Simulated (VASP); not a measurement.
# HgTe (P1) in VASP: a series of runs

HgTe is run at these levels: r2SCAN; tasks: single point.

Program: VASP 6.6.1. These are calculated values, not measurements. Logs are shortened: lines on timing, memory, paths and dates and some standing lists are left out, and cuts for length are marked.

### 1 The cell of the first run

The typed cell holds 6 atoms: a = 4.642 Å, b = 4.598 Å, c = 10.348 Å, α = 90.32°, β = 90.02°, γ = 120.17°.

### 2 Single point, r2SCAN (atoms moved at random and the cell strained at random)

Input file POSCAR:

```
HgTe
1.0
    4.6424429264      0.0059962511     -0.0007900577
   -2.3160285574      3.9718876761     -0.0128835687
   -0.0017688822     -0.0343290411     10.3483959056
Hg Te
3 3
Direct
    0.2920638526      0.2804832855     -0.0052256170
   -0.0067127915      0.6882725867      0.6532619996
    0.7269363640     -0.0221242107      0.3383654017
    0.4869528383      0.4755015998      0.4779970441
   -0.0017552248      0.5183156589      0.1756623985
    0.4991542618     -0.0173562254      0.8372897504
```

Input file INCAR.step1:

```
ALGO     = Normal         # electronic algorithm
EDIFF    = 1E-4           # SCF threshold, eV
ENCUT    = 520            # plane-wave cutoff, eV
GGA      = PE             # functional
ISMEAR   = 0              # smearing method
LASPH    = T              # aspherical terms in the spheres
LCHARG   = F              # write CHGCAR
LREAL    = F              # projectors in reciprocal space
LUSENCCL = F            
LWAVE    = T              # write WAVECAR
NBANDS   = 36             # bands
NELM     = 80             # most SCF steps
PREC     = Accurate       # precision mode
SIGMA    = 0.02           # smearing width, eV
```

Input file INCAR.step2:

```
ALGO     = Normal         # electronic algorithm
EDIFF    = 1E-6           # SCF threshold, eV
ENCUT    = 520            # plane-wave cutoff, eV
ISIF     = 2              # what is computed and relaxed
ISMEAR   = 0              # smearing method
ISTART   = 1            
LASPH    = T              # aspherical terms in the spheres
LCHARG   = F              # write CHGCAR
LMIXTAU  = T            
LREAL    = F              # projectors in reciprocal space
LUSENCCL = F            
LWAVE    = F              # write WAVECAR
METAGGA  = R2SCAN         # meta-GGA
NBANDS   = 36             # bands
NELM     = 80             # most SCF steps
PREC     = Accurate       # precision mode
SIGMA    = 0.02           # smearing width, eV
```

Input file KPOINTS:

```
k-points
0
Gamma
  6 6 4
```

Potentials or basis: VASP PAW PBE potentials, release 64 (Hg, Te).

Run with:

```
$ cat potpaw_PBE.64/Hg/POTCAR potpaw_PBE.64/Te/POTCAR > POTCAR
$ cp INCAR.step1 INCAR
$ mpirun -np 1 vasp_std > vasp.out
$ cp INCAR.step2 INCAR
$ mpirun -np 1 vasp_std > vasp.out
```

OUTCAR:

```text
EDIFF = 1E-6
   ENCUT = 520
   ISIF = 2
   ISMEAR = 0
   ISTART = 1
   LASPH = T
   LREAL = F
   METAGGA = R2SCAN
   NELM = 80
   PREC = Accurate

 ion  position               nearest neighbor table
   1  0.292  0.280  0.995-   6 2.60   5 2.84   6 3.31   5 3.44   5 3.59   6 3.60
   2  0.993  0.688  0.653-   4 2.73   6 2.78   4 3.43   6 3.46   4 3.66   6 3.72
   3  0.727  0.978  0.338-   4 2.47   5 2.74   4 3.33   5 3.39   5 3.39   4 3.41
   4  0.487  0.476  0.478-   3 2.47   2 2.73   3 3.33   3 3.41   2 3.43   2 3.66
   5  0.998  0.518  0.176-   3 2.74   1 2.84   3 3.39   3 3.39   1 3.44   1 3.59
   6  0.499  0.983  0.837-   1 2.60   2 2.78   1 3.31   2 3.46   1 3.60   2 3.72

  LATTYP: Found a triclinic cell.
 ALAT       =     8.0272337998
 B/A-ratio  =     0.5783370688
 C/A-ratio  =     1.2891680067
 COS(alpha) =     0.0003453970
 COS(beta)  =     0.0035965785
 COS(gamma) =     0.8687923703

  Lattice vectors:

 A1 = (   6.9688572954,   3.9838801783,  -0.0144636841)
 A2 = (   4.6424429264,   0.0059962511,  -0.0007900577)
 A3 = (   0.0017688822,   0.0343290411, -10.3483959056)

Analysis of symmetry for initial positions (statically):
=====================================================================
 Subroutine PRICEL returns:
 Original cell was already a primitive cell.

 Routine SETGRP: Setting up the symmetry group for a
 triclinic supercell.

 Subroutine GETGRP returns: Found  1 space group operations
 (whereof  1 operations were pure point group operations)
 out of a pool of  2 trial point group operations.

The static configuration has the point symmetry C_1 .

Analysis of symmetry for dynamics (positions and initial velocities):
=====================================================================
 Subroutine PRICEL returns:
 Original cell was already a primitive cell.

 Routine SETGRP: Setting up the symmetry group for a
 triclinic supercell.

 Subroutine GETGRP returns: Found  1 space group operations
 (whereof  1 operations were pure point group operations)
 out of a pool of  2 trial point group operations.

The dynamic configuration has the point symmetry C_1 .

 Subroutine INISYM returns: Found  1 space group operations
 (whereof  1 operations are pure point group operations),
 and found     1 'primitive' translations

----------------------------------------------------------------------------------------

                                     Primitive cell

  volume of cell :     190.9584

  direct lattice vectors                    reciprocal lattice vectors
     4.642442926  0.005996251 -0.000790058     0.215241799  0.125510093  0.000453150
    -2.316028557  3.971887676 -0.012883569    -0.000324806  0.251582767  0.000834527
    -0.001768882 -0.034329041 10.348395906     0.000016028  0.000322798  0.096634408

  length of vectors
     4.642446866  4.597830573 10.348452997     0.249162639  0.251584361  0.096634948

  position of ions in fractional coordinates (direct lattice)
     0.292063853  0.280483285  0.994774383
     0.993287208  0.688272587  0.653262000
     0.726936364  0.977875789  0.338365402
     0.486952838  0.475501600  0.477997044
     0.998244775  0.518315659  0.175662399
     0.499154262  0.982643775  0.837289750

  ion indices of the primitive-cell ions
   primitive index   ion index
                 1           1
                 2           2
                 3           3
                 4           4
                 5           5
                 6           6

----------------------------------------------------------------------------------------

 KPOINTS: k-points

Automatic generation of k-mesh.
 Grid dimensions read from file:
 generate k-points for:    6    6    4

 Generating k-lattice:

  Cartesian coordinates                     Fractional coordinates (reciprocal lattice)
     0.035873633  0.020918349  0.000075525     0.166666667 -0.000000000  0.000000000
    -0.000054134  0.041930461  0.000139088     0.000000000  0.166666667  0.000000000
     0.000004007  0.000080700  0.024158602     0.000000000  0.000000000  0.250000000

  Length of vectors
     0.041527107  0.041930727  0.024158737

  Shift w.r.t. Gamma in fractional coordinates (k-lattice)
     0.000000000  0.000000000  0.000000000

 Subroutine IBZKPT returns following result:
 ===========================================

 Found     76 irreducible k-points:

 Following reciprocal coordinates:
            Coordinates               Weight
  0.000000  0.000000  0.000000      1.000000
  0.166667  0.000000  0.000000      2.000000
  0.333333  0.000000  0.000000      2.000000
  0.500000  0.000000  0.000000      1.000000
  0.000000  0.166667  0.000000      2.000000
  0.166667  0.166667  0.000000      2.000000
[... 16 lines left out ...]
  0.333333  0.000000  0.250000      2.000000
  0.500000  0.000000  0.250000      2.000000
 [... further k-points ...]
   k-points           NKPTS =     76   k-points in BZ     NKDIM =     76   number of bands    NBANDS=     36
   number of dos      NEDOS =    301   number of ions     NIONS =      6
   total plane-waves  NPLWV = 103680
   dimension x,y,z NGX =    36 NGY =   36 NGZ =   80
   dimension x,y,z NGXF=    72 NGYF=   72 NGZF=  160
   ions per type =               3   3
   NGX,Y,Z   is equivalent  to a cutoff of  12.89, 13.02, 12.85 a.u.
   NGXF,Y,Z  is equivalent  to a cutoff of  25.78, 26.03, 25.70 a.u.
 SYSTEM =  unknown system
   PREC   = accura    normal or accurate (medium, high low for compatibility)
   ISTART =      1    job   : 0-new  1-cont  2-samecut
   ICHARG =      0    charge: 1-file 2-atom 10-const
   ISPIN  =      1    spin polarized calculation?
   LNONCOLLINEAR =      F non collinear calculations
   LSORBIT =      F    spin-orbit coupling
   LASPH  =      T    aspherical Exc in radial PAW
   ENCUT  =  520.0 eV  38.22 Ry    6.18 a.u.   8.63  8.55 19.24*2*pi/ulx,y,z
   NELM   =     80;   NELMIN=  2; NELMDL=  0     # of ELM steps
   EDIFF  = 0.1E-05   stopping-criterion for ELM
   LREAL  =      F    real-space projection
   EDIFFG = 0.1E-04   stopping-criterion for IOM
   NSW    =      0    number of steps for IOM
   IBRION =     -1    ionic relax: 0-MD 1-quasi-New 2-CG
   NFREE  =      0    steps in history (QN), initial steepest desc. (CG)
   ISIF   =      2    stress and relaxation
   ISYM   =      2    0-nonsym 1-usesym 2-fastsym
   POTIM  = 0.5000    time-step for ionic-motion
   TEBEG  =    0.0;   TEEND  =   0.0 temperature during run
   PSTRESS=    0.0 pullay stress
   NELECT =      54.0000    total number of electrons
   NUPDOWN=      -1.0000    fix difference up-down
   EMIN   =  10.00;   EMAX   =-10.00  energy-range for DOS
   EFERMI =   0.00;   METHOD = LEGACY
   ISMEAR =     0;   SIGMA  =   0.02  broadening in eV -4-tet -1-fermi 0-gaus
   EFERMI_NEDOS =   21; number of points for ismear=-14 and -15
   IALGO  =     38    algorithm
   IMIX   =      4    mixing-type and parameters
     AMIX     =   0.40;   BMIX     =  1.00
     AMIX_MAG =   1.60;   BMIX_MAG =  1.00
  volume/ion in A,a.u.               =      31.83       214.78
  Fermi-wavevector in a.u.,A,eV,Ry     =   1.074550  2.030605 15.710064  1.154657
  Thomas-Fermi vector in A             =   2.210381
   LORBIT       =      0    0 simple, 1 ext, 2 COOP (PROOUT), +10 PAW based schemes
   METAGGA = R2SCAN    functional components
   LHFCALC =     F    Hartree Fock is set to
   AEXX    =    0.0000 exact exchange contribution
   IVDW    =     0    specifies the selected vdW correction
   LEPSILON=     F    determine dielectric tensor
   LRPA    =     F    only Hartree local field effects (RPA)
 non-spin polarized calculation
 Gauss-broadening in eV      SIGMA  =   0.02
  energy-cutoff  :      520.00
  volume of cell :      190.96
 maximum number of plane-waves:      5178
 NGX is ok and might be reduce to    36
   NGX = 17   NGY = 17   NGZ = 39

 number of electron      53.9999998 magnetization

 Free energy of the ion-electron system (eV)
  ---------------------------------------------------
  ext. energy  EPLUGINS =         0.00000000
  ---------------------------------------------------
  free energy    TOTEN  =      -224.79607954 eV

  energy without entropy =     -224.79607954  energy(sigma->0) =     -224.79607954

 E-fermi :   3.3524     XC(G=0):  -9.7144

 val. band max:        3.2182805239   @ k =   0.0000   0.0000   0.5000
 cond. band min:       3.8122685899   @ k =   0.5000   0.0000   0.0000
 fundamental gap:      0.5939880660
 Fermi energy:         3.3523598049

 k-point     1 :       0.0000    0.0000    0.0000
  band No.  band energies     occupation
      1      -9.3879      2.00000
      2      -8.4816      2.00000
      3      -7.9080      2.00000
      4      -4.7154      2.00000
      5      -4.4377      2.00000
      6      -4.3683      2.00000
[... 28 lines left out ...]
     35       8.2288      0.00000
     36       8.7915      0.00000

 k-point     2 :       0.1667    0.0000    0.0000
  band No.  band energies     occupation
      1      -9.2667      2.00000
      2      -8.4353      2.00000
      3      -7.8726      2.00000
      4      -4.7007      2.00000
      5      -4.4246      2.00000
      6      -4.3859      2.00000
[... 28 lines left out ...]
     35       8.4666      0.00000
     36       9.0578      0.00000

 k-point     3 :       0.3333    0.0000    0.0000
  band No.  band energies     occupation
      1      -8.9988      2.00000
      2      -8.3391      2.00000
      3      -7.8065      2.00000
      4      -4.6564      2.00000
      5      -4.4288      2.00000
      6      -4.3525      2.00000
[... 28 lines left out ...]
     35       9.0440      0.00000
     36       9.7931      0.00000

 k-point     4 :       0.5000    0.0000    0.0000
  band No.  band energies     occupation
      1      -8.8505      2.00000
      2      -8.2858      2.00000
      3      -7.7772      2.00000
      4      -4.6236      2.00000
      5      -4.4318      2.00000
      6      -4.3195      2.00000
[... 28 lines left out ...]
     35       9.4278      0.00000
     36       9.8700      0.00000

 k-point     5 :       0.0000    0.1667    0.0000
  band No.  band energies     occupation
      1      -9.2477      2.00000
      2      -8.4192      2.00000
      3      -7.9070      2.00000
      4      -4.6682      2.00000
      5      -4.4280      2.00000
      6      -4.3082      2.00000
[... 655 lines left out ...]
 k-point    22 :       0.1667    0.0000    0.2500
  band No.  band energies     occupation
      1      -9.2373      2.00000
      2      -8.5493      2.00000
      3      -7.7640      2.00000
      4      -4.7651      2.00000
      5      -4.4641      2.00000
      6      -4.3442      2.00000
[... 28 lines left out ...]
     35       8.3451      0.00000
     36       8.8667      0.00000

 k-point    23 :       0.3333    0.0000    0.2500
  band No.  band energies     occupation
      1      -8.9866      2.00000
      2      -8.3797      2.00000
      3      -7.7723      2.00000
      4      -4.7221      2.00000
      5      -4.4423      2.00000
      6      -4.3029      2.00000
[... 28 lines left out ...]
     35       9.1560      0.00000
     36       9.8211      0.00000

 k-point    24 :       0.5000    0.0000    0.2500
  band No.  band energies     occupation
      1      -8.8469      2.00000
      2      -8.2987      2.00000
      3      -7.7646      2.00000
      4      -4.6993      2.00000
      5      -4.4487      2.00000
      6      -4.2753      2.00000
[... 28 lines left out ...]
     35       9.3850      0.00000
     36      10.0364      0.00000

 [... further k-points ...]

------------------------ aborting loop because EDIFF is reached ----------------------------------------

  FORCE on cell =-STRESS in cart. coord.  units (eV):
  Direction    XX          YY          ZZ          XY          YZ          ZX
  --------------------------------------------------------------------------------------
  -------------------------------------------------------------------------------------
  Total        1.0245306      4.5272354      2.5801454     -0.6295643     -2.7536638     -0.8708304
  in kB        8.5960084     37.9843722     21.6479144     -5.2821650    -23.1037664     -7.3064343
  external PRESSURE =      22.7427650 kB  Pullay stress =       0.0000000 kB

 VOLUME and BASIS-vectors are now :
 -----------------------------------------------------------------------------
  energy-cutoff  :      520.00
  volume of cell :      190.96
      direct lattice vectors                 reciprocal lattice vectors
     4.642442926  0.005996251 -0.000790058     0.215241799  0.125510093  0.000453150
    -2.316028557  3.971887676 -0.012883569    -0.000324806  0.251582767  0.000834527
    -0.001768882 -0.034329041 10.348395906     0.000016028  0.000322798  0.096634408

 POSITION                                       TOTAL-FORCE (eV/Angst)
 -----------------------------------------------------------------------------------
      0.70452      1.08165     10.29047        -0.909317      0.677161      0.934704
      3.01606      2.71727      6.75056         0.193308     -0.002114      0.349908
      1.10937      3.87676      3.48837        -0.242095      2.062026     -1.696406
      1.15853      1.87515      4.93999         0.058320     -1.722243      1.900466
      3.43355      2.05865      1.81036         0.524626     -0.568774     -0.542244
      0.03998      3.87720      8.65155         0.375158     -0.446057     -0.946428
 -----------------------------------------------------------------------------------
    total drift:                               -0.000336     -0.000974      0.000536

  FREE ENERGIE OF THE ION-ELECTRON SYSTEM (eV)
  ---------------------------------------------------
  free  energy   TOTEN  =      -224.7960795442 eV

  energy  without entropy=     -224.7960795442  energy(sigma->0) =     -224.79607954
```

It took 8.1 min on 1 × NVIDIA H100 80GB with 1 thread of Intel Xeon Platinum 8481C at 2.70GHz (Sapphire Rapids), shared host; peak memory 1.6 GiB.

What came out:

| Item | Value |
| --- | --- |
| Free energy | -224.7961 eV |
| Pressure | 2.3 GPa |
| Largest force | 2.681 eV/Å |
| Band gap on the k mesh | 0.59 eV (least direct gap 1.22 eV) |

Forces in eV/Å, atoms in the order of the input:
```
Hg  -0.909  0.677  0.935
Hg   0.193 -0.002  0.350
Hg  -0.242  2.062 -1.696
Te   0.058 -1.722  1.900
Te   0.525 -0.569 -0.542
Te   0.375 -0.446 -0.946
```

Stress tensor (GPa, compression positive):
```
 0.86 -0.53 -0.73
-0.53  3.80 -2.31
-0.73 -2.31  2.16
```

Caveat: the cell differs from its parent crystal (atoms moved at random and the cell strained at random); the PAW data sets were made with another functional, which shifts forces and pressure a little; spin-orbit coupling is left out, which moves the levels of the heavy elements. A k mesh can miss the band edges.

[end of part 1 of 2]
